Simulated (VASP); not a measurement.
# NaGdO2 (I4_1/amd) in VASP: single point with r2SCAN+U

Aim: the single point of NaGdO2 with r2SCAN+U.

Program: VASP 6.6.1. These are calculated values, not measurements. Logs are shortened: lines on timing, memory, paths and dates and some standing lists are left out, and cuts for length are marked.

## Step 1: The cell of the first run

Symmetry: I4_1/amd, No. 141, tetragonal system. The conventional cell has a = 4.661 Å, b = 4.661 Å, c = 10.519 Å, α = 90.00°, β = 90.00°, γ = 90.00°. Na (site symmetry -4m2) has 6 O at 2.35 to 2.96 Å within 3.1 Å. Gd (site symmetry -4m2) has 6 O at 2.30 to 2.35 Å within 3.0 Å. Within 3.1 Å of O (site symmetry 2mm) lie 3 Gd at 2.30 to 2.35 Å and 3 Na at 2.35 to 2.96 Å and 2 O at 3.06 Å.

## Step 2: Single point, r2SCAN+U, collinear spin, antiferromagnetic start

File POSCAR:

```
NaGdO2
1.0
   -2.3303500000      2.3303500000      5.2595500000
    2.3303500000     -2.3303500000      5.2595500000
    2.3303500000      2.3303500000     -5.2595500000
Na Gd O
2 2 4
Direct
    0.5000000000      0.5000000000      0.0000000000
    0.2500000000      0.7500000000      0.5000000000
    0.0000000000      0.0000000000      0.0000000000
    0.7500000000      0.2500000000      0.5000000000
    0.2190000000      0.2190000000      0.0000000000
    0.9690000000      0.4690000000      0.5000000000
    0.5310000000      0.0310000000      0.5000000000
    0.7810000000      0.7810000000      0.0000000000
```

File INCAR.step1:

```
PREC = Accurate ; ENCUT = 800
ISMEAR = 0 ; SIGMA = 0.05
LREAL = F ; LASPH = T
NELM = 200 ; ISPIN = 2
MAGMOM = 0 0 7 -7 0 0 0 0 ; LMAXMIX = 6
LDAU = T ; LDAUTYPE = 1
LDAUL = -1 3 -1 ; LDAUU = 0 4 0
LDAUJ = 0 0.7 0 ; NBANDS = 51
GGA = PE ; ALGO = Normal
EDIFF = 1E-5 ; LWAVE = T
LCHARG = F ; GGA_COMPAT = F
KPAR = 4
```

File INCAR.step2:

```
PREC = Accurate ; ENCUT = 800
EDIFF = 1E-6 ; ISMEAR = 0
SIGMA = 0.05 ; LREAL = F
LASPH = T ; NELM = 200
ALGO = Normal ; ISIF = 2
LWAVE = F ; LCHARG = T
ISPIN = 2 ; MAGMOM = 0 0 7 -7 0 0 0 0
LORBIT = 11 ; LMAXMIX = 6
LDAU = T ; LDAUTYPE = 1
LDAUL = -1 3 -1 ; LDAUU = 0 4 0
LDAUJ = 0 0.7 0 ; LDAUPRINT = 1
METAGGA = R2SCAN ; LMIXTAU = T
LVHAR = T ; NBANDS = 51
ISTART = 1 ; GGA_COMPAT = F
KPAR = 4
```

File KPOINTS:

```
regular mesh
0
Gamma
  6 6 6
```

Potentials or basis: VASP PAW PBE potentials, release 64 (Na_pv, Gd, O).

Launch:

```bash
$ cat potpaw_PBE.64/Na_pv/POTCAR potpaw_PBE.64/Gd/POTCAR potpaw_PBE.64/O/POTCAR > POTCAR
$ cp INCAR.step1 INCAR
$ mpirun -np 4 vasp_std > vasp.out
$ cp INCAR.step2 INCAR
$ mpirun -np 4 vasp_std > vasp.out
```

OUTCAR:

```text
PREC = Accurate
   ENCUT = 800
   EDIFF = 1E-6
   ISMEAR = 0
   LREAL = F
   LASPH = T
   NELM = 200
   ISIF = 2
   ISPIN = 2
   LORBIT = 11
   METAGGA = R2SCAN
   ISTART = 1

 ion  position               nearest neighbor table
   1  0.500  0.500  0.000-   7 2.35   6 2.35   7 2.35   6 2.35
   2  0.250  0.750  0.500-   8 2.35   5 2.35   8 2.35   5 2.35
   3  0.000  0.000  0.000-   5 2.30   8 2.30   6 2.35   7 2.35   7 2.35   6 2.35   4 3.51   4 3.51
                             4 3.51   4 3.51
   4  0.750  0.250  0.500-   6 2.30   7 2.30   8 2.35   5 2.35   8 2.35   5 2.35   3 3.51   3 3.51
                             3 3.51   3 3.51
   5  0.219  0.219  0.000-   3 2.30   2 2.35   4 2.35   2 2.35   4 2.35
   6  0.969  0.469  0.500-   4 2.30   3 2.35   1 2.35   1 2.35   3 2.35
   7  0.531  0.031  0.500-   4 2.30   3 2.35   1 2.35   1 2.35   3 2.35
   8  0.781  0.781  0.000-   3 2.30   2 2.35   4 2.35   4 2.35   2 2.35

  LATTYP: Found a body centered tetragonal cell.
 ALAT       =     4.6607000000
 C/A-ratio  =     2.2569785655

  Lattice vectors:

 A1 = (  -2.3303500000,   2.3303500000,   5.2595500000)
 A2 = (   2.3303500000,  -2.3303500000,   5.2595500000)
 A3 = (   2.3303500000,   2.3303500000,  -5.2595500000)

Analysis of symmetry for initial positions (statically):
=====================================================================
 Subroutine PRICEL returns:
 Original cell was already a primitive cell.

 Routine SETGRP: Setting up the symmetry group for a
 body centered tetragonal supercell.

 Subroutine GETGRP returns: Found 16 space group operations
 (whereof  8 operations were pure point group operations)
 out of a pool of 16 trial point group operations.

The static configuration has the point symmetry D_2d.
 The point group associated with its full space group is D_4h.

Analysis of symmetry for dynamics (positions and initial velocities):
=====================================================================
 Subroutine PRICEL returns:
 Original cell was already a primitive cell.

 Routine SETGRP: Setting up the symmetry group for a
 body centered tetragonal supercell.

 Subroutine GETGRP returns: Found 16 space group operations
 (whereof  8 operations were pure point group operations)
 out of a pool of 16 trial point group operations.

The dynamic configuration has the point symmetry D_2d.
 The point group associated with its full space group is D_4h.
[... 252 lines left out ...]

 number of electron      74.0000000 magnetization       0.0000000

 Free energy of the ion-electron system (eV)
  ---------------------------------------------------
  ext. energy  EPLUGINS =         0.00000000
  ---------------------------------------------------
  free energy    TOTEN  =      -136.68671579 eV

  energy without entropy =     -136.68671579  energy(sigma->0) =     -136.68671579

 E-fermi :   1.1757     XC(G=0): -10.9421

 val. band max:        0.9252853433   @ k =   0.5000   0.5000   0.5000
 cond. band min:       5.3650583592   @ k =   0.0000   0.0000   0.0000
 fundamental gap:      4.4397730158
 Fermi energy:         1.1756809729

 spin component 1

 k-point     1 :       0.0000    0.0000    0.0000
  band No.  band energies     occupation
      1     -42.7076      1.00000
      2     -38.9883      1.00000
      3     -21.2846      1.00000
      4     -21.2474      1.00000
      5     -21.1976      1.00000
      6     -21.1976      1.00000
[... 2489 lines left out ...]
     48       7.9713      0.00000
     49       8.1189      0.00000

 [... further k-points ...]

 [bands above 49 left out]

------------------------ aborting loop because EDIFF is reached ----------------------------------------

  FORCE on cell =-STRESS in cart. coord.  units (eV):
  Direction    XX          YY          ZZ          XY          YZ          ZX
  --------------------------------------------------------------------------------------
  -------------------------------------------------------------------------------------
  Total       -0.4154558     -0.4154558      1.2751517      0.0000000      0.0000000      0.0000000
  in kB       -5.8261887     -5.8261887     17.8822250      0.0000000      0.0000000      0.0000000
  external PRESSURE =       2.0766158 kB  Pullay stress =       0.0000000 kB

 VOLUME and BASIS-vectors are now :
 -----------------------------------------------------------------------------
  energy-cutoff  :      800.00
  volume of cell :      114.25
      direct lattice vectors                 reciprocal lattice vectors
    -2.330350000  2.330350000  5.259550000     0.000000000  0.214560045  0.095065167
     2.330350000 -2.330350000  5.259550000     0.214560045  0.000000000  0.095065167
     2.330350000  2.330350000 -5.259550000     0.214560045  0.214560045  0.000000000

 POSITION                                       TOTAL-FORCE (eV/Angst)
 -----------------------------------------------------------------------------------
      0.00000      0.00000      5.25955         0.000000      0.000000     -0.000000
      2.33035      0.00000      2.62977         0.000000      0.000000      0.000000
      0.00000      0.00000      0.00000         0.000000      0.000000      0.000000
      0.00000      2.33035      2.62977         0.000000      0.000000     -0.000000
      0.00000      0.00000      2.30368         0.000000     -0.000000      0.254963
      0.00000      2.33035      4.93346        -0.000000      0.000000      0.254963
      0.00000      2.33035      0.32609        -0.000000      0.000000     -0.254963
      0.00000      0.00000      8.21542         0.000000     -0.000000     -0.254963
 -----------------------------------------------------------------------------------
    total drift:                               -0.000000     -0.000000      0.000000

  FREE ENERGIE OF THE ION-ELECTRON SYSTEM (eV)
  ---------------------------------------------------
  free  energy   TOTEN  =      -136.6867157877 eV

  energy  without entropy=     -136.6867157877  energy(sigma->0) =     -136.68671579

 total charge

# of ion       s       p       d       f       tot
--------------------------------------------------
    1        0.059   6.003   0.000   0.000   6.061
    2        0.059   6.003   0.000   0.000   6.061
    3        2.036   5.704   0.457   7.011  15.207
    4        2.036   5.704   0.457   7.011  15.207
    5        1.555   3.485   0.000   0.000   5.040
    6        1.555   3.485   0.000   0.000   5.040
    7        1.555   3.485   0.000   0.000   5.040
    8        1.555   3.485   0.000   0.000   5.040
--------------------------------------------------
tot         10.409  37.354   0.913  14.022  62.698

 magnetization (x)

# of ion       s       p       d       f       tot
--------------------------------------------------
    1        0.000   0.000   0.000   0.000   0.000
    2       -0.000  -0.000   0.000   0.000  -0.000
    3       -0.012  -0.135   0.041   6.887   6.781
    4        0.012   0.135  -0.041  -6.887  -6.781
    5        0.001   0.012   0.000   0.000   0.013
    6       -0.001  -0.012   0.000   0.000  -0.013
    7       -0.001  -0.012   0.000   0.000  -0.013
    8        0.001   0.012   0.000   0.000   0.013
--------------------------------------------------
tot          0.000   0.000   0.000  -0.000  -0.000
```

OUTCAR.step1:

```text
PREC = Accurate
   ENCUT = 800
   ISMEAR = 0
   LREAL = F
[... 2776 lines left out ...]
      0.00000      0.00000      2.30368        -0.000000      0.000000      0.241134
      0.00000      2.33035      4.93346         0.000000     -0.000000      0.241134
      0.00000      2.33035      0.32609         0.000000     -0.000000     -0.241134
      0.00000      0.00000      8.21542        -0.000000      0.000000     -0.241134
 -----------------------------------------------------------------------------------
    total drift:                               -0.000000     -0.000000      0.000000

  FREE ENERGIE OF THE ION-ELECTRON SYSTEM (eV)
  ---------------------------------------------------
  free  energy   TOTEN  =       -67.3256593696 eV

  energy  without entropy=      -67.3256593696  energy(sigma->0) =      -67.32565937
```

Run time: 33 min. Hardware: 4 MPI ranks of AMD EPYC 9R45 (Zen 5), shared host; peak memory 1.2 GiB.

Results:

| Item | Value |
| --- | --- |
| Free energy | -136.6867 eV |
| Pressure | 0.2 GPa |
| Largest force | 0.255 eV/Å |
| Band gap on the k mesh | 4.44 eV (least direct gap 4.48 eV) |
| Net moment | 0.00 μB per cell |
| Site moments | Na +0.00, -0.00; Gd +6.78, -6.78; O +0.01, -0.01 (each value once) μB |
| Valence electrons inside the program's atomic spheres | Na 6.06; Gd 15.21; O 5.04 |

Forces on the atoms (eV/Å):
```
Na   0.000  0.000  0.000
Na   0.000  0.000  0.000
Gd   0.000  0.000  0.000
Gd   0.000  0.000  0.000
O    0.000  0.000  0.255
O    0.000  0.000  0.255
O    0.000  0.000 -0.255
O    0.000  0.000 -0.255
```

Eigenvalues of the final occupation matrices:
```
    site  spin  trace                         eigenvalues
site 3 f     1   6.96  0.99 0.99 0.99 0.99 1.00 1.00 1.00
site 3 f     2   0.06  0.00 0.01 0.01 0.01 0.01 0.01 0.02
site 4 f     1   0.06  0.00 0.01 0.01 0.01 0.01 0.01 0.02
site 4 f     2   6.96  0.99 0.99 0.99 0.99 1.00 1.00 1.00
```

Caveat: the PAW data sets were made with another functional, which shifts forces and pressure a little; spin-orbit coupling is left out, which moves the levels of the heavy elements.
